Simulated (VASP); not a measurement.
# HgPd (P1) in VASP: notebook

Runs on HgPd. Level: PBEsol. Tasks: single point.

All numbers are computed with VASP 6.6.1; they aren't measurements. Logs are shortened: lines on timing, memory, paths and dates and some standing lists are left out, and cuts for length are marked.

## 1. The cell of the first run

The typed cell holds 2 atoms: a = 3.015 Å, b = 2.953 Å, c = 3.677 Å, α = 90.30°, β = 88.53°, γ = 90.89°.

## 2. Single point, PBEsol

Input file INCAR:

```
  ALGO = Normal
  EDIFF = 1E-6
  ENCUT = 630
  GGA = PS
  GGA_COMPAT = False
  ISIF = 2
  ISMEAR = -1
  LASPH = True
  LCHARG = True
  LELF = True
  LREAL = False
  LVHAR = True
  LWAVE = False
  NBANDS = 26
  NELM = 120
  PREC = Accurate
  SIGMA = 0.1
```

Input file KPOINTS:

```
k-points
0
Gamma
  7 7 5
```

Input file POSCAR:

```
HgPd
1.0
    3.0146100000     -0.0230800000      0.0387000000
   -0.0230800000      2.9528000000     -0.0077400000
    0.0473400000     -0.0094700000      3.6763800000
Hg Pd
1 1
Direct
    0.0064013154      0.0086489439      0.0019609738
    0.5017300000      0.5048700000      0.5096400000
```

Potentials or basis: VASP PAW PBE potentials, release 64 (Hg_sv_GW, Pd_sv_GW).

Launch:

```console
$ cat potpaw_PBE.64/Hg_sv_GW/POTCAR potpaw_PBE.64/Pd_sv_GW/POTCAR > POTCAR
$ mpirun -np 1 vasp_std > vasp.out
```

OUTCAR:

```text
EDIFF = 1E-6
   ENCUT = 630
   GGA = PS
   ISIF = 2
   ISMEAR = -1
   LASPH = True
   LREAL = False
   NELM = 120
   PREC = Accurate

 ion  position               nearest neighbor table
   1  0.006  0.009  0.002-   2 2.73   2 2.76   2 2.80   2 2.80   2 2.80   2 2.81   2 2.82   2 2.86

   2  0.502  0.505  0.510-   1 2.73   1 2.76   1 2.80   1 2.80   1 2.80   1 2.81   1 2.82   1 2.86

  LATTYP: Found a triclinic cell.
 ALAT       =     4.1872985971
 B/A-ratio  =     0.7200219109
 C/A-ratio  =     1.6574437176
 COS(alpha) =     0.0004373556
 COS(beta)  =     0.5984321834
 COS(gamma) =     0.7090886022

  Lattice vectors:

 A1 = (  -2.9915300000,  -2.9297200000,  -0.0309600000)
 A2 = (  -3.0146100000,   0.0230800000,  -0.0387000000)
 A3 = (  -0.0011800000,  -5.8961300000,  -3.6609000000)

Analysis of symmetry for initial positions (statically):
=====================================================================
 Subroutine PRICEL returns:
 Original cell was already a primitive cell.

 Routine SETGRP: Setting up the symmetry group for a
 triclinic supercell.

 Subroutine GETGRP returns: Found  1 space group operations
 (whereof  1 operations were pure point group operations)
 out of a pool of  2 trial point group operations.

The static configuration has the point symmetry C_1 .

Analysis of symmetry for dynamics (positions and initial velocities):
=====================================================================
 Subroutine PRICEL returns:
 Original cell was already a primitive cell.

 Routine SETGRP: Setting up the symmetry group for a
 triclinic supercell.

 Subroutine GETGRP returns: Found  1 space group operations
 (whereof  1 operations were pure point group operations)
 out of a pool of  2 trial point group operations.

The dynamic configuration has the point symmetry C_1 .

 Subroutine INISYM returns: Found  1 space group operations
 (whereof  1 operations are pure point group operations),
 and found     1 'primitive' translations

----------------------------------------------------------------------------------------

                                     Primitive cell

  volume of cell :      32.7179

  direct lattice vectors                    reciprocal lattice vectors
     3.014610000 -0.023080000  0.038700000     0.331792399  0.002582211 -0.004265772
    -0.023080000  2.952800000 -0.007740000     0.002582208  0.338683992  0.000839167
     0.047340000 -0.009470000  3.676380000    -0.003487229  0.000685860  0.272053373

  length of vectors
     3.014946737  2.952900343  3.676696977     0.331829867  0.338694875  0.272076587

  position of ions in fractional coordinates (direct lattice)
     0.006401315  0.008648944  0.001960974
     0.501730000  0.504870000  0.509640000

  ion indices of the primitive-cell ions
   primitive index   ion index
                 1           1
                 2           2

----------------------------------------------------------------------------------------

 KPOINTS: k-points

Automatic generation of k-mesh.
 Grid dimensions read from file:
 generate k-points for:    7    7    5

 Generating k-lattice:

  Cartesian coordinates                     Fractional coordinates (reciprocal lattice)
     0.047398914  0.000368887 -0.000609396     0.142857143 -0.000000000  0.000000000
     0.000368887  0.048383427  0.000119881     0.000000000  0.142857143 -0.000000000
    -0.000697446  0.000137172  0.054410675    -0.000000000  0.000000000  0.200000000

  Length of vectors
     0.047404267  0.048384982  0.054415317

  Shift w.r.t. Gamma in fractional coordinates (k-lattice)
     0.000000000  0.000000000  0.000000000

 Subroutine IBZKPT returns following result:
 ===========================================

 Found    123 irreducible k-points:

 Following reciprocal coordinates:
            Coordinates               Weight
  0.000000  0.000000  0.000000      1.000000
  0.142857 -0.000000  0.000000      2.000000
  0.285714 -0.000000  0.000000      2.000000
  0.428571  0.000000  0.000000      2.000000
  0.000000  0.142857 -0.000000      2.000000
  0.142857  0.142857 -0.000000      2.000000
[... 16 lines left out ...]
 -0.428571  0.428571 -0.000000      2.000000
 -0.285714  0.428571  0.000000      2.000000
 [... further k-points ...]
   k-points           NKPTS =    123   k-points in BZ     NKDIM =    123   number of bands    NBANDS=     26
   number of dos      NEDOS =    301   number of ions     NIONS =      2
   total plane-waves  NPLWV =  20160
   dimension x,y,z NGX =    28 NGY =   24 NGZ =   30
   dimension x,y,z NGXF=    56 NGYF=   48 NGZF=   60
   ions per type =               1   1
   NGX,Y,Z   is equivalent  to a cutoff of  15.44, 13.51, 13.56 a.u.
   NGXF,Y,Z  is equivalent  to a cutoff of  30.88, 27.02, 27.13 a.u.
 SYSTEM =  unknown system
   PREC   = accura    normal or accurate (medium, high low for compatibility)
   ISTART =      0    job   : 0-new  1-cont  2-samecut
   ICHARG =      2    charge: 1-file 2-atom 10-const
   ISPIN  =      1    spin polarized calculation?
   LNONCOLLINEAR =      F non collinear calculations
   LSORBIT =      F    spin-orbit coupling
   LASPH  =      T    aspherical Exc in radial PAW
   ENCUT  =  630.0 eV  46.30 Ry    6.80 a.u.   6.17  6.04  7.52*2*pi/ulx,y,z
   NELM   =    120;   NELMIN=  2; NELMDL= -5     # of ELM steps
   EDIFF  = 0.1E-05   stopping-criterion for ELM
   LREAL  =      F    real-space projection
   EDIFFG = 0.1E-04   stopping-criterion for IOM
   NSW    =      0    number of steps for IOM
   IBRION =     -1    ionic relax: 0-MD 1-quasi-New 2-CG
   NFREE  =      0    steps in history (QN), initial steepest desc. (CG)
   ISIF   =      2    stress and relaxation
   ISYM   =      2    0-nonsym 1-usesym 2-fastsym
   POTIM  = 0.5000    time-step for ionic-motion
   TEBEG  =    0.0;   TEEND  =   0.0 temperature during run
   PSTRESS=    0.0 pullay stress
   NELECT =      38.0000    total number of electrons
   NUPDOWN=      -1.0000    fix difference up-down
   EMIN   =  10.00;   EMAX   =-10.00  energy-range for DOS
   EFERMI =   0.00;   METHOD = LEGACY
   ISMEAR =    -1;   SIGMA  =   0.10  broadening in eV -4-tet -1-fermi 0-gaus
   EFERMI_NEDOS =   21; number of points for ismear=-14 and -15
   IALGO  =     38    algorithm
   IMIX   =      4    mixing-type and parameters
     AMIX     =   0.40;   BMIX     =  1.00
     AMIX_MAG =   1.60;   BMIX_MAG =  1.00
  volume/ion in A,a.u.               =      16.36       110.40
  Fermi-wavevector in a.u.,A,eV,Ry     =   1.720842  3.251920 40.290896  2.961297
  Thomas-Fermi vector in A             =   2.797206
   LORBIT       =      0    0 simple, 1 ext, 2 COOP (PROOUT), +10 PAW based schemes
   GGA     = PS    functional components
   LHFCALC =     F    Hartree Fock is set to
   AEXX    =    0.0000 exact exchange contribution
   IVDW    =     0    specifies the selected vdW correction
   LEPSILON=     F    determine dielectric tensor
   LRPA    =     F    only Hartree local field effects (RPA)
 non-spin polarized calculation
  energy-cutoff  :      630.00
  volume of cell :       32.72
 maximum number of plane-waves:      1193
 NGX is ok and might be reduce to    28
   NGX = 13   NGY = 13   NGZ = 15

 number of electron      37.9999999 magnetization

 Free energy of the ion-electron system (eV)
  ---------------------------------------------------
  ext. energy  EPLUGINS =         0.00000000
  ---------------------------------------------------
  free energy    TOTEN  =        -5.57113153 eV

  energy without entropy =       -5.56164629  energy(sigma->0) =       -5.56638891

 E-fermi :   8.9130     XC(G=0): -13.4501

 val. band max:        8.8326868518   @ k =   0.0000  -0.4286   0.4000
 cond. band min:       9.1532283057   @ k =  -0.2857   0.1429   0.4000
 fundamental gap:      0.3205414539
 Fermi energy:         8.9130201969

 k-point     1 :       0.0000    0.0000    0.0000
  band No.  band energies     occupation
      1    -106.4632      2.00000
      2     -75.2438      2.00000
      3     -54.7438      2.00000
      4     -54.7411      2.00000
      5     -54.7350      2.00000
      6     -41.0502      2.00000
[... 18 lines left out ...]
     25      24.3423      0.00000
     26      25.9288      0.00000

 k-point     2 :       0.1429   -0.0000    0.0000
  band No.  band energies     occupation
      1    -106.4629      2.00000
      2     -75.2428      2.00000
      3     -54.7506      2.00000
      4     -54.7405      2.00000
      5     -54.7360      2.00000
      6     -41.0494      2.00000
[... 18 lines left out ...]
     25      25.1877      0.00000
     26      25.4377      0.00000

 k-point     3 :       0.2857   -0.0000    0.0000
  band No.  band energies     occupation
      1    -106.4624      2.00000
      2     -75.2406      2.00000
      3     -54.7691      2.00000
      4     -54.7390      2.00000
      5     -54.7351      2.00000
      6     -41.0490      2.00000
[... 18 lines left out ...]
     25      24.0460      0.00000
     26      24.8697      0.00000

 k-point     4 :       0.4286    0.0000    0.0000
  band No.  band energies     occupation
      1    -106.4620      2.00000
      2     -75.2388      2.00000
      3     -54.7843      2.00000
      4     -54.7378      2.00000
      5     -54.7339      2.00000
      6     -41.0575      2.00000
[... 18 lines left out ...]
     25      23.4312      0.00000
     26      24.5115      0.00000

 k-point     5 :       0.0000    0.1429   -0.0000
  band No.  band energies     occupation
      1    -106.4629      2.00000
      2     -75.2424      2.00000
      3     -54.7524      2.00000
      4     -54.7426      2.00000
      5     -54.7342      2.00000
      6     -41.0488      2.00000
[... 18 lines left out ...]
     25      24.6659      0.00000
     26      25.6897      0.00000

 k-point     6 :       0.1429    0.1429   -0.0000
  band No.  band energies     occupation
      1    -106.4626      2.00000
      2     -75.2414      2.00000
      3     -54.7520      2.00000
      4     -54.7493      2.00000
      5     -54.7351      2.00000
      6     -41.0479      2.00000
[... 427 lines left out ...]
 k-point    21 :       0.2857    0.4286    0.0000
  band No.  band energies     occupation
      1    -106.4608      2.00000
      2     -75.2339      2.00000
      3     -54.7957      2.00000
      4     -54.7646      2.00000
      5     -54.7304      2.00000
      6     -41.0470      2.00000
[... 18 lines left out ...]
     25      20.6636      0.00000
     26      21.5904      0.00000

 k-point    22 :       0.4286    0.4286   -0.0000
  band No.  band energies     occupation
      1    -106.4604      2.00000
      2     -75.2322      2.00000
      3     -54.7946      2.00000
      4     -54.7799      2.00000
      5     -54.7293      2.00000
      6     -41.0467      2.00000
[... 18 lines left out ...]
     25      20.0448      0.00000
     26      21.1104      0.00000

 k-point    23 :      -0.4286    0.4286   -0.0000
  band No.  band energies     occupation
      1    -106.4604      2.00000
      2     -75.2322      2.00000
      3     -54.7946      2.00000
      4     -54.7799      2.00000
      5     -54.7293      2.00000
      6     -41.0466      2.00000
[... 18 lines left out ...]
     25      20.2341      0.00000
     26      21.1917      0.00000

 k-point    24 :      -0.2857    0.4286    0.0000
  band No.  band energies     occupation
      1    -106.4608      2.00000
      2     -75.2339      2.00000
      3     -54.7957      2.00000
      4     -54.7646      2.00000
      5     -54.7304      2.00000
      6     -41.0469      2.00000
[... 18 lines left out ...]
     25      20.8664      0.00000
     26      21.6537      0.00000

 [... further k-points ...]

------------------------ aborting loop because EDIFF is reached ----------------------------------------

  FORCE on cell =-STRESS in cart. coord.  units (eV):
  Direction    XX          YY          ZZ          XY          YZ          ZX
  --------------------------------------------------------------------------------------
  -------------------------------------------------------------------------------------
  Total        1.0060065      1.4703605      1.1844687      0.1857411      0.0492386     -0.5032677
  in kB       49.2636182     72.0027918     58.0028198      9.0956472      2.4111910    -24.6447570
  external PRESSURE =      59.7564099 kB  Pullay stress =       0.0000000 kB

 VOLUME and BASIS-vectors are now :
 -----------------------------------------------------------------------------
  energy-cutoff  :      630.00
  volume of cell :       32.72
      direct lattice vectors                 reciprocal lattice vectors
     3.014610000 -0.023080000  0.038700000     0.331792399  0.002582211 -0.004265772
    -0.023080000  2.952800000 -0.007740000     0.002582208  0.338683992  0.000839167
     0.047340000 -0.009470000  3.676380000    -0.003487229  0.000685860  0.272053373

 POSITION                                       TOTAL-FORCE (eV/Angst)
 -----------------------------------------------------------------------------------
      0.01919      0.02537      0.00739        -0.100549     -0.055957      0.254188
      1.52499      1.47437      1.88914         0.100549      0.055957     -0.254188
 -----------------------------------------------------------------------------------
    total drift:                               -0.000123     -0.000014      0.000118

  FREE ENERGIE OF THE ION-ELECTRON SYSTEM (eV)
  ---------------------------------------------------
  free  energy   TOTEN  =        -5.5711315325 eV

  energy  without entropy=       -5.5616462908  energy(sigma->0) =       -5.56638891
```

It took 55 s on 1 thread of Intel Xeon 6975P-C (Granite Rapids), shared host; peak memory 0.31 GiB.

Results:

```
Free energy            : -5.5711 eV
Pressure               : 6.0 GPa
Largest force          : 0.279 eV/Å
Band gap on the k mesh : zero (bands 19 and 20 overlap by 3.35 eV)
```

Forces in eV/Å, atoms in the order of the input:
```
Hg  -0.101 -0.056  0.254
Pd   0.101  0.056 -0.254
```

Caveat: the cell stands under pressure; the PAW data sets were made with another functional, which shifts forces and pressure a little; spin-orbit coupling is left out, which moves the levels of the heavy elements.

## 3. Single point, PBEsol

This run uses another cell than the first one, of 16.44 Å³/atom.

Input file INCAR:

```
  PREC = Accurate
  ENCUT = 630
  EDIFF = 1E-6
  ISMEAR = -1
  SIGMA = 0.1
  LREAL = False
  LASPH = True
  NELM = 120
  ALGO = Normal
  ISIF = 2
  LWAVE = False
  LCHARG = False
  GGA = PS
  NBANDS = 26
  GGA_COMPAT = False
```

Input file KPOINTS:

```
Automatic mesh
0
Gamma
  7 7 5
```

Input file POSCAR:

```
HgPd
1.0
    3.0196259993     -0.0231184027      0.0387643928
   -0.0231184027      2.9577131538     -0.0077528786
    0.0474187689     -0.0094857571      3.6824971161
Hg Pd
1 1
Direct
    0.0063600000      0.0032300000      0.0019500000
    0.5017300000      0.5048700000      0.5096400000
```

Potentials or basis: VASP PAW PBE potentials, release 64 (Hg_sv_GW, Pd_sv_GW).

Launch:

```console
$ cat potpaw_PBE.64/Hg_sv_GW/POTCAR potpaw_PBE.64/Pd_sv_GW/POTCAR > POTCAR
$ mpirun -np 1 vasp_std > vasp.out
```

Run time: 3.8 min. Hardware: 1 thread of Intel Xeon Platinum 8259CL at 2.50GHz (Skylake/Cascade Lake), shared host; peak memory 0.32 GiB.

Results (log left out):

- Free energy: -5.5772 eV
- Pressure: 5.1 GPa
- Largest force: 0.268 eV/Å
- Band gap on the k mesh: zero (bands 19 and 20 overlap by 3.32 eV)

Forces on the atoms (eV/Å):
```
Hg  -0.093  0.022  0.250
Pd   0.093 -0.022 -0.250
```

Stress tensor (GPa, compression positive):
```
 4.06  0.87 -2.40
 0.87  6.29  0.30
-2.40  0.30  4.89
```

Levels at points of the mesh, in eV from the Fermi level:
```csv
k point,band 16,band 17,band 18,band 19,band 20,band 21,band 22,band 23
"(0.00, 0.00, 0.00)",-2.72,-1.48,-1.41,-1.29,2.58,7.99,8.69,8.73
```

Caveat: the cell stands under pressure; the PAW data sets were made with another functional, which shifts forces and pressure a little; spin-orbit coupling is left out, which moves the levels of the heavy elements.

The gap in the log of VASP goes by the Fermi energy; the results here count the filled bands.